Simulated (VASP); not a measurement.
## CsLi2BrCl2: molecular dynamics

Wanted: temperature, pressure and structure of CsLi2BrCl2 along a short trajectory. The cell is invented: it takes the structure of a Materials Project entry for CsLi2Cl3 (space group 71 there), with some of its atoms replaced by other elements, volume scaled by an estimate. It may not be a known or stable phase.

Method: LDA; plane waves and PAW (Cs_sv, Br, Cl, Li); invented cell, in VASP 6.6.1.

Report form: the programs' logs are mostly left out.

### Step 1. Starting point

The structure is orthorhombic, space group Immm (No. 71). The conventional cell has a = 4.606 Å, b = 5.260 Å, c = 12.453 Å, α = 90.00°, β = 90.00°, γ = 90.00°. Nearest to Cs lie 4 Br at 3.50 Å and 8 Cl at 3.68 to 4.27 Å and 10 Li at 3.83 to 4.24 Å. Br has 2 Li at 2.39 Å and 4 Cs at 3.50 Å nearest. Nearest to Cl lie 4 Li at 2.50 to 2.67 Å and 4 Cs at 3.68 to 4.27 Å. Li has 1 Br at 2.39 Å and 4 Cl at 2.50 to 2.67 Å nearest. It derives from CsLi2Cl3. it takes the structure of a Materials Project entry for CsLi2Cl3 (space group 71 there), with some of its atoms replaced by other elements, volume scaled by an estimate. Farther neighbours and most contacts between anions are not listed.

### Step 2. Relax the host

The later steps need the crystal at this functional's own lattice; a raised cutoff keeps the stress reliable while the cell changes.

Contents of INCAR:

```
SYSTEM = CsLi2BrCl2
PREC = Accurate
ENCUT = 350
EDIFF = 1E-06
NELM = 120
ISMEAR = 0
SIGMA = 0.1
LREAL = .FALSE.
ALGO = Fast
GGA = CA
NBANDS = 22
LORBIT = 11
LWAVE = .FALSE.
LCHARG = .FALSE.
KPAR = 4
IBRION = 2
NSW = 40
ISIF = 3
EDIFFG = -0.02
POTIM = 0.4
MAXMIX = 40
```

Contents of POSCAR:

```
CsLi2BrCl2
1.0
   -2.3029700000      2.6302320000      6.2263880000
    2.3029700000     -2.6302320000      6.2263880000
    2.3029700000      2.6302320000     -6.2263880000
Cs Br Cl Li
1 1 2 2
Direct
    0.5000000000      0.5000000000      0.0000000000
    0.0000000000      0.0000000000      0.0000000000
    0.2699449200      0.7699449200      0.5000000000
    0.7300550800      0.2300550800      0.5000000000
    0.8077430000      0.8077430000      0.0000000000
    0.1922570000      0.1922570000      0.0000000000
```

Contents of KPOINTS:

```
Automatic mesh
0
Gamma
6 6 6
0 0 0
```

Potentials, in the order of the species: Cs_sv, Br, Cl and Li (LDA family, release 64).

Run with:

```sh
$ mpirun -np 4 vasp_std
```

It took 12 min on 4 MPI ranks of Intel Xeon 6975P-C (Granite Rapids), shared host; peak memory 1.3 GiB.

The gap is read on the k-mesh alone, so it is an upper bound where the band edges lie off the mesh. The run keeps the 8 symmetry operations of its start, so it cannot find a distortion of lower symmetry.

Step by step:

```tsv
step	energy less that of the first step (eV)	largest force (eV/Å)	pressure (GPa)	volume (Å³)
1	0.0000	0.3714	-1.38	150.86
2	-0.0459	0.3181	-0.89	147.10
3	-0.0691	0.1819	0.81	138.92
4	-0.0749	0.2281	0.22	141.48
5	-0.0749	0.2248	0.28	141.29
6	-0.0814	0.1711	0.14	141.66
7	-0.0910	0.0756	-0.10	142.76
8	-0.0913	0.0718	-0.15	142.97
9	-0.0936	0.0576	-0.03	142.30
10	-0.0946	0.0447	0.07	141.67
11	-0.0947	0.0451	0.09	141.53
12	-0.0952	0.0310	0.00	141.96
13	-0.0952	0.0228	-0.08	142.24
14	-0.0957	0.0155	-0.07	142.18
15	-0.0967	0.0084	-0.01	142.00
16	-0.0969	0.0198	0.23	141.63
17	-0.0967	0.0178	0.03	141.81
18	-0.0967	0.0073	0.02	141.95
```

```tsv
conventional cell, symmetrised	before	after	change
a (Å)	4.606	4.435	-3.7 %
b (Å)	5.260	5.168	-1.8 %
c (Å)	12.453	12.384	-0.5 %
volume (Å³/atom)	25.14	23.66	-5.9 %
```

The atoms that moved most (Å, as changes of fractional coordinates times the final cell):

```tsv
atom	dx	dy	dz	length
Li6	0.000	0.000	0.108	0.108
Li5	0.000	0.000	-0.108	0.108
Cl3	0.000	0.000	0.073	0.073
Cl4	0.000	0.000	-0.073	0.073
```

Final coordinates:

```xyz
6
Lattice="-2.2177 2.5842 6.1922 2.2177 -2.5842 6.1922 2.2177 2.5842 -6.1922" Properties=species:S:1:pos:R:3 pbc="T T T"
Cs    0.0000    0.0000    6.1922
Br    0.0000    0.0000    0.0000
Cl    2.2177    0.0000    3.4163
Cl    0.0000    2.5842    2.7759
Li    0.0000    0.0000    9.8958
Li    0.0000    0.0000    2.4887
```

Numbers from this step:

```yaml
electronic_cycles: 247
electrons: 32
free_energy_toten: -22.72 eV
fermi_energy: 0.6886 eV
metallic: no
gap_on_the_k_mesh: 4.928 eV
least_direct_gap_on_the_k_mesh: 4.928 eV
```

The run ended after 18 ionic steps, 0.097 eV below its first step, once forces and stress met EDIFFG = -0.02.

### Step 3. Molecular dynamics

System of this step: CsLi2BrCl2. Symmetry: Immm, No. 71, orthorhombic system. Conventional cell: a = 4.435 Å, b = 5.168 Å, c = 12.384 Å, α = 90.00°, β = 90.00°, γ = 90.00°. Cs has 4 Br at 3.41 Å and 8 Cl at 3.55 to 4.28 Å and 10 Li at 3.70 to 4.22 Å nearest. Br has 2 Li at 2.49 Å and 4 Cs at 3.41 Å nearest. Nearest to Cl lie 4 Li at 2.40 to 2.60 Å and 4 Cs at 3.55 to 4.28 Å. Nearest to Li lie 4 Cl at 2.40 to 2.60 Å and 1 Br at 2.49 Å. it takes the structure of a Materials Project entry for CsLi2Cl3 (space group 71 there), with some of its atoms replaced by other elements, volume scaled by an estimate. Farther neighbours and most contacts between anions are not listed.

Few k-points, a looser threshold and, at fixed cell, a modest cutoff make many steps affordable, at some cost in the accuracy of forces and more in that of pressure. The electronic smearing is set to the highest ionic temperature of the stage, and to no less than 300 K.

Contents of INCAR:

```
SYSTEM = CsLi2BrCl2
PREC = Normal
ENCUT = 230
EDIFF = 1E-04
NELM = 120
ISMEAR = -1
SIGMA = 0.0259
LREAL = Auto
ALGO = VeryFast
GGA = CA
NBANDS = 88
LWAVE = .FALSE.
LCHARG = .FALSE.
NCORE = 4
IBRION = 0
NSW = 200
POTIM = 1
TEBEG = 300
TEEND = 300
ISYM = 0
ISIF = 2
NELMIN = 4
MAXMIX = 40
NBLOCK = 1
RANDOM_SEED = 264467 0 0
NWRITE = 1
MDALGO = 1
ANDERSEN_PROB = 0.1
```

Contents of POSCAR:

```
CsLi2BrCl2
1.0
   -2.2176940155      2.5841741546      6.1922281179
    4.4353880310     -5.1683483092     12.3844562358
    4.4353880310      5.1683483092    -12.3844562358
Cs Br Cl Li
4 4 8 8
Direct
    0.5000000000      0.2500000000      0.0000000000
    0.5000000000      0.2500000000      0.5000000000
    0.5000000000      0.7500000000      0.0000000000
    0.5000000000      0.7500000000      0.5000000000
    0.0000000000      0.0000000000      0.0000000000
    0.0000000000      0.0000000000      0.5000000000
    0.0000000000      0.5000000000      0.0000000000
    0.0000000000      0.5000000000      0.5000000000
    0.2758527220      0.3879263610      0.2500000000
    0.2758527220      0.3879263610      0.7500000000
    0.2758527220      0.8879263610      0.2500000000
    0.2758527220      0.8879263610      0.7500000000
    0.7241472780      0.1120736390      0.2500000000
    0.7241472780      0.1120736390      0.7500000000
    0.7241472780      0.6120736390      0.2500000000
    0.7241472780      0.6120736390      0.7500000000
    0.7990480144      0.3995240072      0.0000000000
    0.7990480144      0.3995240072      0.5000000000
    0.7990480144      0.8995240072      0.0000000000
    0.7990480144      0.8995240072      0.5000000000
    0.2009519856      0.1004759928      0.0000000000
    0.2009519856      0.1004759928      0.5000000000
    0.2009519856      0.6004759928      0.0000000000
    0.2009519856      0.6004759928      0.5000000000
```

Contents of KPOINTS:

```
Automatic mesh
0
Gamma
1 1 1
0 0 0
```

Run with:

```sh
$ mpirun -np 4 vasp_gam
```

Wall time 5.6 min (4 MPI ranks); peak memory 0.61 GiB; 15 min of CPU time.

The trajectory, sampled:

```tsv
time (fs)	T (K)	potential (meV/atom)
1.0	300	0.0
14.0	348	5.6
28.0	394	12.1
41.0	218	15.5
54.0	239	16.9
67.0	235	19.3
81.0	286	22.2
94.0	274	22.6
107.0	305	22.4
120.0	337	24.5
134.0	208	24.9
147.0	327	24.4
160.0	307	27.8
173.0	238	31.0
187.0	198	32.9
200.0	265	39.3
```

Mean square displacement at the end: Cs 0.017 Å², Br 0.028 Å², Cl 0.050 Å², Li 0.079 Å².

Positions (Å) and forces (eV/Å) at 200.0 fs:

```xyz
24
Lattice="-2.218 2.584 6.192 4.435 -5.168 12.384 4.435 5.168 -12.384" Properties=species:S:1:pos:R:3:forces:R:3 pbc="T T T"
Cs    0.044    0.102    6.213    0.082   -0.032   -0.212
Cs    2.258    2.489    0.112   -0.340    0.007   -0.442
Cs    6.566    2.568    0.060    0.483    0.374    0.045
Cs    4.314   -0.067    6.208    0.500    0.023    0.061
Br    2.250    7.654   -6.124   -0.303    0.284   -0.261
Br    0.072    5.217   -0.120   -0.021   -0.119   -0.190
Br    4.318    5.161   -0.049    0.087   -0.006    0.127
Br    4.644    0.062   -0.108   -0.451   -0.407    0.037
Cl    2.361    0.073    3.594   -0.645    0.007   -0.267
Cl    4.432    2.498   -2.760    0.258    0.087   -0.101
Cl    4.184   -2.514    9.736    0.400   -0.208   -0.184
Cl    6.591    0.049    3.367    0.198   -0.037    0.038
Cl   -0.083    2.572    2.724    0.160    0.292    0.093
Cl    2.475    5.136   -3.530   -0.519   -0.070    0.128
Cl    2.304    0.199    8.959   -0.316   -0.583   -0.090
Cl    4.359    2.462    2.482    0.288    0.355    0.200
Li    0.120    0.210    9.827   -0.077   -0.052    0.243
Li    2.414    2.691    3.562   -0.483   -0.035    0.380
Li    6.218    2.837    3.699    0.600   -0.260    0.261
Li    4.546   -0.121    9.708    0.126    0.280    0.296
Li    0.023    0.193    2.518   -0.153   -0.103    0.025
Li    2.400    2.512   -3.956   -0.040    0.004    0.362
Li    2.177   -2.425    8.721   -0.282    0.058   -0.303
Li    4.339   -0.036    2.501    0.465    0.097   -0.246
```

This step gave:

| Property | Result |
| --- | --- |
| electronic cycles | 855 |
| electrons | 128 |
| mean temperature over the second half | 270.3 K |
| mean potential energy over the second half | -3.736 eV/atom |

Second half of the stage. Table of pair distribution g(r) by r; read off at these points:

```tsv
r (Å)	Cl-Cl	Cl-Li	Cl-Cs	Li-Li	Li-Cs	Cs-Cs
0.04	0	0	0	0	0	0
0.30	0	0	0	0	0	0
0.64	0	0	0	0	0	0
0.90	0	0	0	0	0	0
1.24	0	0	0	0	0	0
1.50	0	0	0	0	0	0
1.84	0	0	0	0	0	0
2.10	0	0	0	0	0	0
2.44	0	8.04	0	0	0	0
2.70	0	2.19	0	0	0	0
2.96	0	1.02	0	0	0	0
3.30	2.40	0	2.62	0.578	0	0
3.39	6.04	0	1.82	0.761	0	0
3.56	3.90	0	7.35	4.59	2.03	0
3.90	0	0	0	1.53	3.22	0
4.16	0.561	0	1.54	0.252	6.39	0
4.24	1.80	0	3.74	0.431	6.05	0.215
4.50	0.55	0	1.70	1.15	1.27	3.64
4.59	1.31	0.127	0.115	0.507	0.369	2.12
4.76	0	0.31	0	0.578	0	0
5.10	0.95	1.49	0	0.95	0	3.06
5.36	1.22	0.802	0	0.878	0.152	1.01
5.70	0	2.36	0	0	1.95	0
5.96	0	1.27	0.737	0	0.942	0
```

From every step, with the plain mean of all displacements taken off; figures from the saved frames alone differ a little. Mean square displacement against time:

```tsv
time (fs)	Cs (Å²)	Br (Å²)	Cl (Å²)	Li (Å²)
10	6.0e-4	9.0e-4	0.0016	0.0083
20	0.002	0.0019	0.006	0.0238
30	0.004	0.0028	0.0129	0.0302
40	0.0054	0.0054	0.0199	0.0309
50	0.0065	0.007	0.0222	0.0315
60	0.0083	0.0072	0.0208	0.0287
70	0.0103	0.0078	0.0234	0.035
80	0.0124	0.0092	0.0234	0.0373
90	0.0124	0.0094	0.026	0.028
100	0.0101	0.0087	0.0263	0.0271
110	0.0086	0.0093	0.0246	0.0379
120	0.007	0.0133	0.0256	0.051
130	0.0082	0.017	0.0273	0.0602
140	0.0115	0.0189	0.0269	0.0601
150	0.0136	0.018	0.0283	0.0576
160	0.017	0.0208	0.0342	0.06
170	0.0186	0.0233	0.0401	0.0614
180	0.021	0.0263	0.0435	0.0586
190	0.0229	0.0285	0.0483	0.0584
```

### Step 4. Summary of results

| Quantity | Value |
| --- | --- |
| stage 1 (andersen, 300 to 300 K) | mean temperature over the second half 270 K |

**Reading.** Over the second half of the last stage the temperature averages 270 K, against a target of 300 K at its end. The stage lasts 199 fs, and over its second half the mean square displacements average 0.014 Å² for Cs, 0.019 Å² for Br, 0.034 Å² for Cl and 0.055 Å² for Li. The run is short and the cell small, so averages carry sampling noise and a crystal can overheat past its melting point. Pair distances beyond half the cell's width count periodic images.

[Lines on the potential files, build, host, timing and source positions are cut from VASP's logs without a mark.]

[Logs are printed without paths, hosts, clocks, repeated set-up lines and the standing remarks that a program may print on its own settings, such as how far it seeks lower states.]

[Hosts, paths, dates, database ids (printed as entryN), source tags and the programs' standing remarks are cut or masked in the printed files.]

[Runs that stopped without an error message from VASP are left out.]
